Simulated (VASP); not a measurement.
# MgSc (Pm-3m) in VASP: notebook

MgSc is run at these levels: r2SCAN; tasks: single point.

Everything below comes from runs of VASP 6.6.1. Logs are shortened: lines on timing, memory, paths and dates and some standing lists are left out, and cuts for length are marked.

**1. The cell of the first run**

It takes space group Pm-3m (No. 221, cubic). The conventional cell has a = 3.517 Å, b = 3.517 Å, c = 3.517 Å, α = 90.00°, β = 90.00°, γ = 90.00°. Mg (site symmetry m-3m) has 8 Sc at 3.05 Å and 6 Mg at 3.52 Å within 4.0 Å. Sc (site symmetry m-3m) has 8 Mg at 3.05 Å and 6 Sc at 3.52 Å within 4.0 Å.

**2. Single point, r2SCAN**

Contents of POSCAR:

```
MgSc
1.0
    3.5165976882      0.0000000000      0.0000000000
    0.0000000000      3.5165976882      0.0000000000
    0.0000000000      0.0000000000      3.5165976882
Mg Sc
1 1
Direct
    0.0000000000      0.0000000000      0.0000000000
    0.5000000000      0.5000000000      0.5000000000
```

Contents of INCAR.step1:

```
SYSTEM = MgSc
PREC = Accurate
ENCUT = 520
ISMEAR = 0
SIGMA = 0.1
LREAL = .FALSE.
LASPH = .TRUE.
NELM = 100
NBANDS = 14
GGA = PE
ALGO = Normal
EDIFF = 1E-4
LWAVE = .TRUE.
LCHARG = .FALSE.
```

Contents of INCAR.step2:

```
SYSTEM = MgSc
PREC = Accurate
ENCUT = 520
EDIFF = 1E-7
ISMEAR = 0
SIGMA = 0.1
LREAL = .FALSE.
LASPH = .TRUE.
NELM = 100
ALGO = Normal
ISIF = 2
LWAVE = .FALSE.
LCHARG = .FALSE.
METAGGA = R2SCAN
LMIXTAU = .TRUE.
NBANDS = 14
ISTART = 1
```

Contents of KPOINTS:

```
regular mesh
0
G
  12 12 12
  0 0 0
```

Potentials or basis: VASP PAW PBE potentials, release 64 (Mg, Sc_sv).

Command:

```bash
$ cat potpaw_PBE.64/Mg/POTCAR potpaw_PBE.64/Sc_sv/POTCAR > POTCAR
$ cp INCAR.step1 INCAR
$ mpirun -np 1 vasp_std > vasp.out
$ cp INCAR.step2 INCAR
$ mpirun -np 1 vasp_std > vasp.out
```

OUTCAR:

```text
SYSTEM = MgSc
   PREC = Accurate
   ENCUT = 520
   EDIFF = 1E-7
   ISMEAR = 0
   LREAL = .FALSE.
   LASPH = .TRUE.
   NELM = 100
   ISIF = 2
   METAGGA = R2SCAN
   ISTART = 1

 ion  position               nearest neighbor table
   1  0.000  0.000  0.000-   2 3.05   2 3.05   2 3.05   2 3.05   2 3.05   2 3.05   2 3.05   2 3.05

   2  0.500  0.500  0.500-   1 3.05   1 3.05   1 3.05   1 3.05   1 3.05   1 3.05   1 3.05   1 3.05

  LATTYP: Found a simple cubic cell.
 ALAT       =     3.5165976882

  Lattice vectors:

 A1 = (   3.5165976882,   0.0000000000,   0.0000000000)
 A2 = (   0.0000000000,   3.5165976882,   0.0000000000)
 A3 = (   0.0000000000,   0.0000000000,   3.5165976882)

Analysis of symmetry for initial positions (statically):
=====================================================================
 Subroutine PRICEL returns:
 Original cell was already a primitive cell.

 Routine SETGRP: Setting up the symmetry group for a
 simple cubic supercell.

 Subroutine GETGRP returns: Found 48 space group operations
 (whereof 48 operations were pure point group operations)
 out of a pool of 48 trial point group operations.

The static configuration has the point symmetry O_h .

Analysis of symmetry for dynamics (positions and initial velocities):
=====================================================================
 Subroutine PRICEL returns:
 Original cell was already a primitive cell.

 Routine SETGRP: Setting up the symmetry group for a
 simple cubic supercell.

 Subroutine GETGRP returns: Found 48 space group operations
 (whereof 48 operations were pure point group operations)
 out of a pool of 48 trial point group operations.

The dynamic configuration has the point symmetry O_h .

 Subroutine INISYM returns: Found 48 space group operations
 (whereof 48 operations are pure point group operations),
 and found     1 'primitive' translations

----------------------------------------------------------------------------------------

                                     Primitive cell

  volume of cell :      43.4879

  direct lattice vectors                    reciprocal lattice vectors
     3.516597688  0.000000000  0.000000000     0.284365767  0.000000000  0.000000000
     0.000000000  3.516597688  0.000000000     0.000000000  0.284365767  0.000000000
     0.000000000  0.000000000  3.516597688     0.000000000  0.000000000  0.284365767

  length of vectors
     3.516597688  3.516597688  3.516597688     0.284365767  0.284365767  0.284365767

[... 85 lines left out ...]
   NFREE  =      0    steps in history (QN), initial steepest desc. (CG)
   ISIF   =      2    stress and relaxation
   ISYM   =      2    0-nonsym 1-usesym 2-fastsym
   POTIM  = 0.5000    time-step for ionic-motion
   TEBEG  =    0.0;   TEEND  =   0.0 temperature during run
   PSTRESS=    0.0 pullay stress
   NELECT =      13.0000    total number of electrons
   NUPDOWN=      -1.0000    fix difference up-down
   EMIN   =  10.00;   EMAX   =-10.00  energy-range for DOS
   EFERMI =   0.00;   METHOD = LEGACY
   ISMEAR =     0;   SIGMA  =   0.10  broadening in eV -4-tet -1-fermi 0-gaus
   EFERMI_NEDOS =   21; number of points for ismear=-14 and -15
   IALGO  =     38    algorithm
   IMIX   =      4    mixing-type and parameters
     AMIX     =   0.40;   BMIX     =  1.00
     AMIX_MAG =   1.60;   BMIX_MAG =  1.00
  volume/ion in A,a.u.               =      21.74       146.74
  Fermi-wavevector in a.u.,A,eV,Ry     =   1.094628  2.068547 16.302646  1.198211
  Thomas-Fermi vector in A             =   2.230936
   LORBIT       =      0    0 simple, 1 ext, 2 COOP (PROOUT), +10 PAW based schemes
   METAGGA = R2SCAN    functional components
   LHFCALC =     F    Hartree Fock is set to
   AEXX    =    0.0000 exact exchange contribution
   IVDW    =     0    specifies the selected vdW correction
   LEPSILON=     F    determine dielectric tensor
   LRPA    =     F    only Hartree local field effects (RPA)
 non-spin polarized calculation
 Gauss-broadening in eV      SIGMA  =   0.10
  energy-cutoff  :      520.00
  volume of cell :       43.49
 maximum number of plane-waves:      1208
 NGX is ok and might be reduce to    28
   NGX = 13   NGY = 13   NGZ = 13

 number of electron      13.0000005 magnetization

 Free energy of the ion-electron system (eV)
  ---------------------------------------------------
  ext. energy  EPLUGINS =         0.00000000
  ---------------------------------------------------
  free energy    TOTEN  =       -15.59379592 eV

  energy without entropy =      -15.58207159  energy(sigma->0) =      -15.58793376

 E-fermi :   3.5028     XC(G=0): -10.2102

 val. band max:        3.4833554000   @ k =   0.5000   0.2500   0.2500
 cond. band min:       3.5088090276   @ k =   0.3333   0.2500   0.0000
 fundamental gap:      0.0254536275
 Fermi energy:         3.5028375890

 k-point     1 :       0.0000    0.0000    0.0000
  band No.  band energies     occupation
      1     -48.2688      2.00000
      2     -25.8747      2.00000
      3     -25.8747      2.00000
      4     -25.8747      2.00000
      5      -3.0452      2.00000
      6       3.3824      1.91144
      7       3.3824      1.91144
      8       6.3438      0.00000
      9       6.3438      0.00000
     10       6.3438      0.00000
     11       9.3151      0.00000
     12       9.3151      0.00000
     13       9.3151      0.00000
     14      12.6954      0.00000
[... 377 lines left out ...]
      1     -48.2547      2.00000
      2     -25.9700      2.00000
      3     -25.9475      2.00000
      4     -25.8583      2.00000
      5       0.3856      2.00000
      6       2.0871      2.00000
      7       3.3976      1.86322
      8       4.3355      0.00000
      9       5.3611      0.00000
     10       5.6121      0.00000
     11       7.2461      0.00000
     12       8.9717      0.00000
     13      10.3162      0.00000
     14      13.8947      0.00000

 [... further k-points ...]
[... 5 lines left out ...]
  --------------------------------------------------------------------------------------
  -------------------------------------------------------------------------------------
  Total        1.1043451      1.1043451      1.1043451     -0.0000000      0.0000000      0.0000000
  in kB       40.6862174     40.6862174     40.6862174     -0.0000000      0.0000000      0.0000000
  external PRESSURE =      40.6862174 kB  Pullay stress =       0.0000000 kB

 VOLUME and BASIS-vectors are now :
 -----------------------------------------------------------------------------
  energy-cutoff  :      520.00
  volume of cell :       43.49
      direct lattice vectors                 reciprocal lattice vectors
     3.516597688  0.000000000  0.000000000     0.284365767  0.000000000  0.000000000
     0.000000000  3.516597688  0.000000000     0.000000000  0.284365767  0.000000000
     0.000000000  0.000000000  3.516597688     0.000000000  0.000000000  0.284365767

 POSITION                                       TOTAL-FORCE (eV/Angst)
 -----------------------------------------------------------------------------------
      0.00000      0.00000      0.00000         0.000000      0.000000      0.000000
      1.75830      1.75830      1.75830         0.000000      0.000000      0.000000
 -----------------------------------------------------------------------------------
    total drift:                                0.000000      0.000000      0.000000

  FREE ENERGIE OF THE ION-ELECTRON SYSTEM (eV)
  ---------------------------------------------------
  free  energy   TOTEN  =       -15.5937959223 eV

  energy  without entropy=      -15.5820715919  energy(sigma->0) =      -15.58793376
```

OUTCAR.step1:

```text
SYSTEM = MgSc
   PREC = Accurate
   ENCUT = 520
   ISMEAR = 0
   LREAL = .FALSE.
   LASPH = .TRUE.
[... 631 lines left out ...]
      0.00000      0.00000      0.00000         0.000000      0.000000      0.000000
      1.75830      1.75830      1.75830         0.000000      0.000000      0.000000
 -----------------------------------------------------------------------------------
    total drift:                                0.000000      0.000000      0.000000

  FREE ENERGIE OF THE ION-ELECTRON SYSTEM (eV)
  ---------------------------------------------------
  free  energy   TOTEN  =        -7.8067713485 eV

  energy  without entropy=       -7.7935710283  energy(sigma->0) =       -7.80017119
```

Wall time 4.8 min (1 thread of Intel Xeon 8259CL, shared host); peak memory 0.2 GiB.

Results:

* Free energy: -15.5938 eV
* Pressure: 4.1 GPa
* Band gap on the k mesh: zero (an odd number of electrons rules out a gap without spin polarisation)

Levels at points of the mesh, in eV from the Fermi level:
```csv
k point,band 5,band 6,band 7,band 8,band 9,band 10
"(0.00, 0.00, 0.00)",-6.55,-0.12,-0.12,2.84,2.84,2.84
"(0.50, 0.00, 0.00)",-3.38,-3.36,0.62,1.56,1.56,2.99
"(0.50, 0.50, 0.00)",-2.31,-0.42,-0.42,-0.38,1.89,1.89
"(0.50, 0.50, 0.50)",-1.08,-1.08,-1.08,3.22,3.22,3.22
```

Caveat: the cell stands under pressure; the PAW data sets were made with another functional, which shifts forces and pressure a little.

**3. Single point, r2SCAN**

This run uses another cell than the first one, of 22.86 Å³/atom.

Contents of POSCAR:

```
MgSc
1.0
    3.5759171570      0.0000000000      0.0000000000
    0.0000000000      3.5759171570      0.0000000000
    0.0000000000      0.0000000000      3.5759171570
Mg Sc
1 1
Direct
    0.0000000000      0.0000000000      0.0000000000
    0.5000000000      0.5000000000      0.5000000000
```

Contents of INCAR.step1:

```
PREC = Accurate ; ENCUT = 520
ISMEAR = 0 ; SIGMA = 0.1
LREAL = F ; LASPH = T
NELM = 80 ; NBANDS = 14
GGA = PE ; ALGO = Normal
EDIFF = 1E-4 ; LWAVE = T
LCHARG = F
```

Contents of INCAR.step2:

```
PREC = Accurate ; ENCUT = 520
EDIFF = 1E-7 ; ISMEAR = 0
SIGMA = 0.1 ; LREAL = F
LASPH = T ; NELM = 80
ALGO = Normal ; ISIF = 2
LWAVE = F ; LCHARG = F
METAGGA = R2SCAN ; LMIXTAU = T
NBANDS = 14 ; ISTART = 1
```

Contents of KPOINTS:

```
regular mesh
0
Gamma
  12 12 12
```

Potentials or basis: VASP PAW PBE potentials, release 64 (Mg, Sc_sv).

Command:

```bash
$ cat potpaw_PBE.64/Mg/POTCAR potpaw_PBE.64/Sc_sv/POTCAR > POTCAR
$ cp INCAR.step1 INCAR
$ mpirun -np 1 vasp_std > vasp.out
$ cp INCAR.step2 INCAR
$ mpirun -np 1 vasp_std > vasp.out
```

Wall time 3.9 min (1 thread of Intel Xeon 8259CL, shared host); peak memory 0.2 GiB.

Results (log left out):

```yaml
Free_energy: -15.6285 eV
Pressure: 1.0 GPa
Band_gap_on_the_k_mesh: zero (an odd number of electrons rules out a gap without spin polarisation)
```

Levels at points of the mesh, in eV from the Fermi level:
| k point | band 4 | band 5 | band 6 | band 7 | band 8 | band 9 | band 10 | band 11 |
| --- | --- | --- | --- | --- | --- | --- | --- | --- |
| (0.00, 0.00, 0.00) | -29.54 | -6.41 | -0.09 | -0.09 | 2.67 | 2.67 | 2.67 | 5.54 |
| (0.50, 0.00, 0.00) | -29.53 | -3.34 | -3.32 | 0.60 | 1.47 | 1.47 | 2.81 | 3.59 |
| (0.50, 0.50, 0.00) | -29.53 | -2.25 | -0.47 | -0.47 | -0.39 | 1.79 | 1.79 | 3.38 |
| (0.50, 0.50, 0.50) | -29.61 | -1.03 | -1.03 | -1.03 | 3.05 | 3.05 | 3.05 | 3.43 |

Caveat: the PAW data sets were made with another functional, which shifts forces and pressure a little.

**4. Single point, r2SCAN**

This run uses another cell than the first one, of 23.30 Å³/atom.

Contents of POSCAR:

```
MgSc
1.0
    3.5983528746      0.0000000000      0.0000000000
    0.0000000000      3.5983528746      0.0000000000
    0.0000000000      0.0000000000      3.5983528746
Mg Sc
1 1
Direct
    0.0000000000      0.0000000000      0.0000000000
    0.5000000000      0.5000000000      0.5000000000
```

Contents of INCAR.step1:

```
PREC     = Accurate       # precision mode
ENCUT    = 520            # plane-wave cutoff, eV
ISMEAR   = 0              # smearing method
SIGMA    = 0.1            # smearing width, eV
LREAL    = False          # projectors in reciprocal space
LASPH    = True           # aspherical terms in the spheres
NELM     = 80             # most SCF steps
NBANDS   = 14             # bands
GGA      = PE             # functional
ALGO     = Normal         # electronic algorithm
EDIFF    = 1E-4           # SCF threshold, eV
LWAVE    = True           # write WAVECAR
LCHARG   = False          # write CHGCAR
```

Contents of INCAR.step2:

```
PREC     = Accurate       # precision mode
ENCUT    = 520            # plane-wave cutoff, eV
EDIFF    = 1E-7           # SCF threshold, eV
ISMEAR   = 0              # smearing method
SIGMA    = 0.1            # smearing width, eV
LREAL    = False          # projectors in reciprocal space
LASPH    = True           # aspherical terms in the spheres
NELM     = 80             # most SCF steps
ALGO     = Normal         # electronic algorithm
ISIF     = 2              # what is computed and relaxed
LWAVE    = False          # write WAVECAR
LCHARG   = False          # write CHGCAR
METAGGA  = R2SCAN         # meta-GGA
LMIXTAU  = True         
NBANDS   = 14             # bands
ISTART   = 1
```

KPOINTS is that of step 3.

Command:

```bash
$ cat potpaw_PBE.64/Mg/POTCAR potpaw_PBE.64/Sc_sv/POTCAR > POTCAR
$ cp INCAR.step1 INCAR
$ mpirun -np 1 vasp_std > vasp.out
$ cp INCAR.step2 INCAR
$ mpirun -np 1 vasp_std > vasp.out
```

Run time: 4.5 min. Hardware: 1 thread of Intel Xeon 8259CL, shared host; peak memory 0.21 GiB.

It converged, with:

| Property | Result |
| --- | --- |
| Free energy | -15.6311 eV |
| Pressure | 0.0 GPa |
| Band gap on the k mesh | zero (an odd number of electrons rules out a gap without spin polarisation) |

Levels at points of the mesh, in eV from the Fermi level:
```csv
k point,band 4,band 5,band 6,band 7,band 8,band 9,band 10,band 11
"(0.00, 0.00, 0.00)",-29.60,-6.36,-0.08,-0.08,2.61,2.61,2.61,5.44
"(0.50, 0.00, 0.00)",-29.59,-3.34,-3.30,0.59,1.44,1.44,2.74,3.50
"(0.50, 0.50, 0.00)",-29.59,-2.22,-0.49,-0.49,-0.40,1.76,1.76,3.30
"(0.50, 0.50, 0.50)",-29.67,-1.01,-1.01,-1.01,2.99,2.99,2.99,3.35
```

Caveat: the PAW data sets were made with another functional, which shifts forces and pressure a little.

**5. Single point, r2SCAN**

This run uses another cell than the first one, of 23.79 Å³/atom.

Contents of POSCAR:

```
MgSc
1.0
    3.6233663812      0.0000000000      0.0000000000
    0.0000000000      3.6233663812      0.0000000000
    0.0000000000      0.0000000000      3.6233663812
Mg Sc
1 1
Direct
    0.0000000000      0.0000000000      0.0000000000
    0.5000000000      0.5000000000      0.5000000000
```

Contents of INCAR.step1:

```
SYSTEM = MgSc
  ALGO = Normal
  EDIFF = 1E-4
  ENCUT = 520
  GGA = PE
  ISMEAR = 0
  LASPH = .TRUE.
  LCHARG = .FALSE.
  LREAL = .FALSE.
  LWAVE = .TRUE.
  NBANDS = 14
  NELM = 100
  PREC = Accurate
  SIGMA = 0.1
```

Contents of INCAR.step2:

```
SYSTEM = MgSc
  ALGO = Normal
  EDIFF = 1E-7
  ENCUT = 520
  ISIF = 2
  ISMEAR = 0
  ISTART = 1
  LASPH = .TRUE.
  LCHARG = .FALSE.
  LMIXTAU = .TRUE.
  LREAL = .FALSE.
  LWAVE = .FALSE.
  METAGGA = R2SCAN
  NBANDS = 14
  NELM = 100
  PREC = Accurate
  SIGMA = 0.1
```

Contents of KPOINTS:

```
k-points
0
G
  12 12 12
  0 0 0
```

Command:

```bash
$ cat potpaw_PBE.64/Mg/POTCAR potpaw_PBE.64/Sc_sv/POTCAR > POTCAR
$ cp INCAR.step1 INCAR
$ mpirun -np 1 vasp_std > vasp.out
$ cp INCAR.step2 INCAR
$ mpirun -np 1 vasp_std > vasp.out
```

Wall time 4.3 min (1 thread of Intel Xeon 8259CL, shared host); peak memory 0.21 GiB.

It converged, with:

```yaml
Free_energy: -15.6278 eV
Pressure: -1.1 GPa
Band_gap_on_the_k_mesh: zero (an odd number of electrons rules out a gap without spin polarisation)
```

Levels at points of the mesh, in eV from the Fermi level:
```
           k point  band 5  band 6  band 7  band 8  band 9  band 10
(0.00, 0.00, 0.00)   -6.30   -0.07   -0.07    2.54    2.54     2.54
(0.50, 0.00, 0.00)   -3.33   -3.27    0.58    1.40    1.40     2.67
(0.50, 0.50, 0.00)   -2.20   -0.50   -0.50   -0.40    1.72     1.72
(0.50, 0.50, 0.50)   -0.99   -0.99   -0.99    2.92    2.92     2.92
```

Caveat: the PAW data sets were made with another functional, which shifts forces and pressure a little.

**6. Overview**

```tsv
cell	gap on the mesh (eV)	pressure (GPa)
a = 3.517 Å, 2 atoms	none	4.1
a = 3.576 Å, 2 atoms	none	1.0
a = 3.598 Å, 2 atoms	none	0.0
a = 3.623 Å, 2 atoms	none	-1.1
```

Alike in all rows: task single point; level r2SCAN; potentials or basis VASP PAW PBE potentials, release 64 (Mg, Sc_sv); no spin polarisation; k mesh 12 × 12 × 12; cutoff (eV) 520; smearing gaussian 0.1 eV.

Caveats: the PAW data sets were made with another functional, which shifts forces and pressure a little; the cell stands under pressure (at least some runs).

Absolute energies hang on the potentials; compare differences alone.

The gap in the log of VASP goes by the Fermi energy; the results here count the filled bands.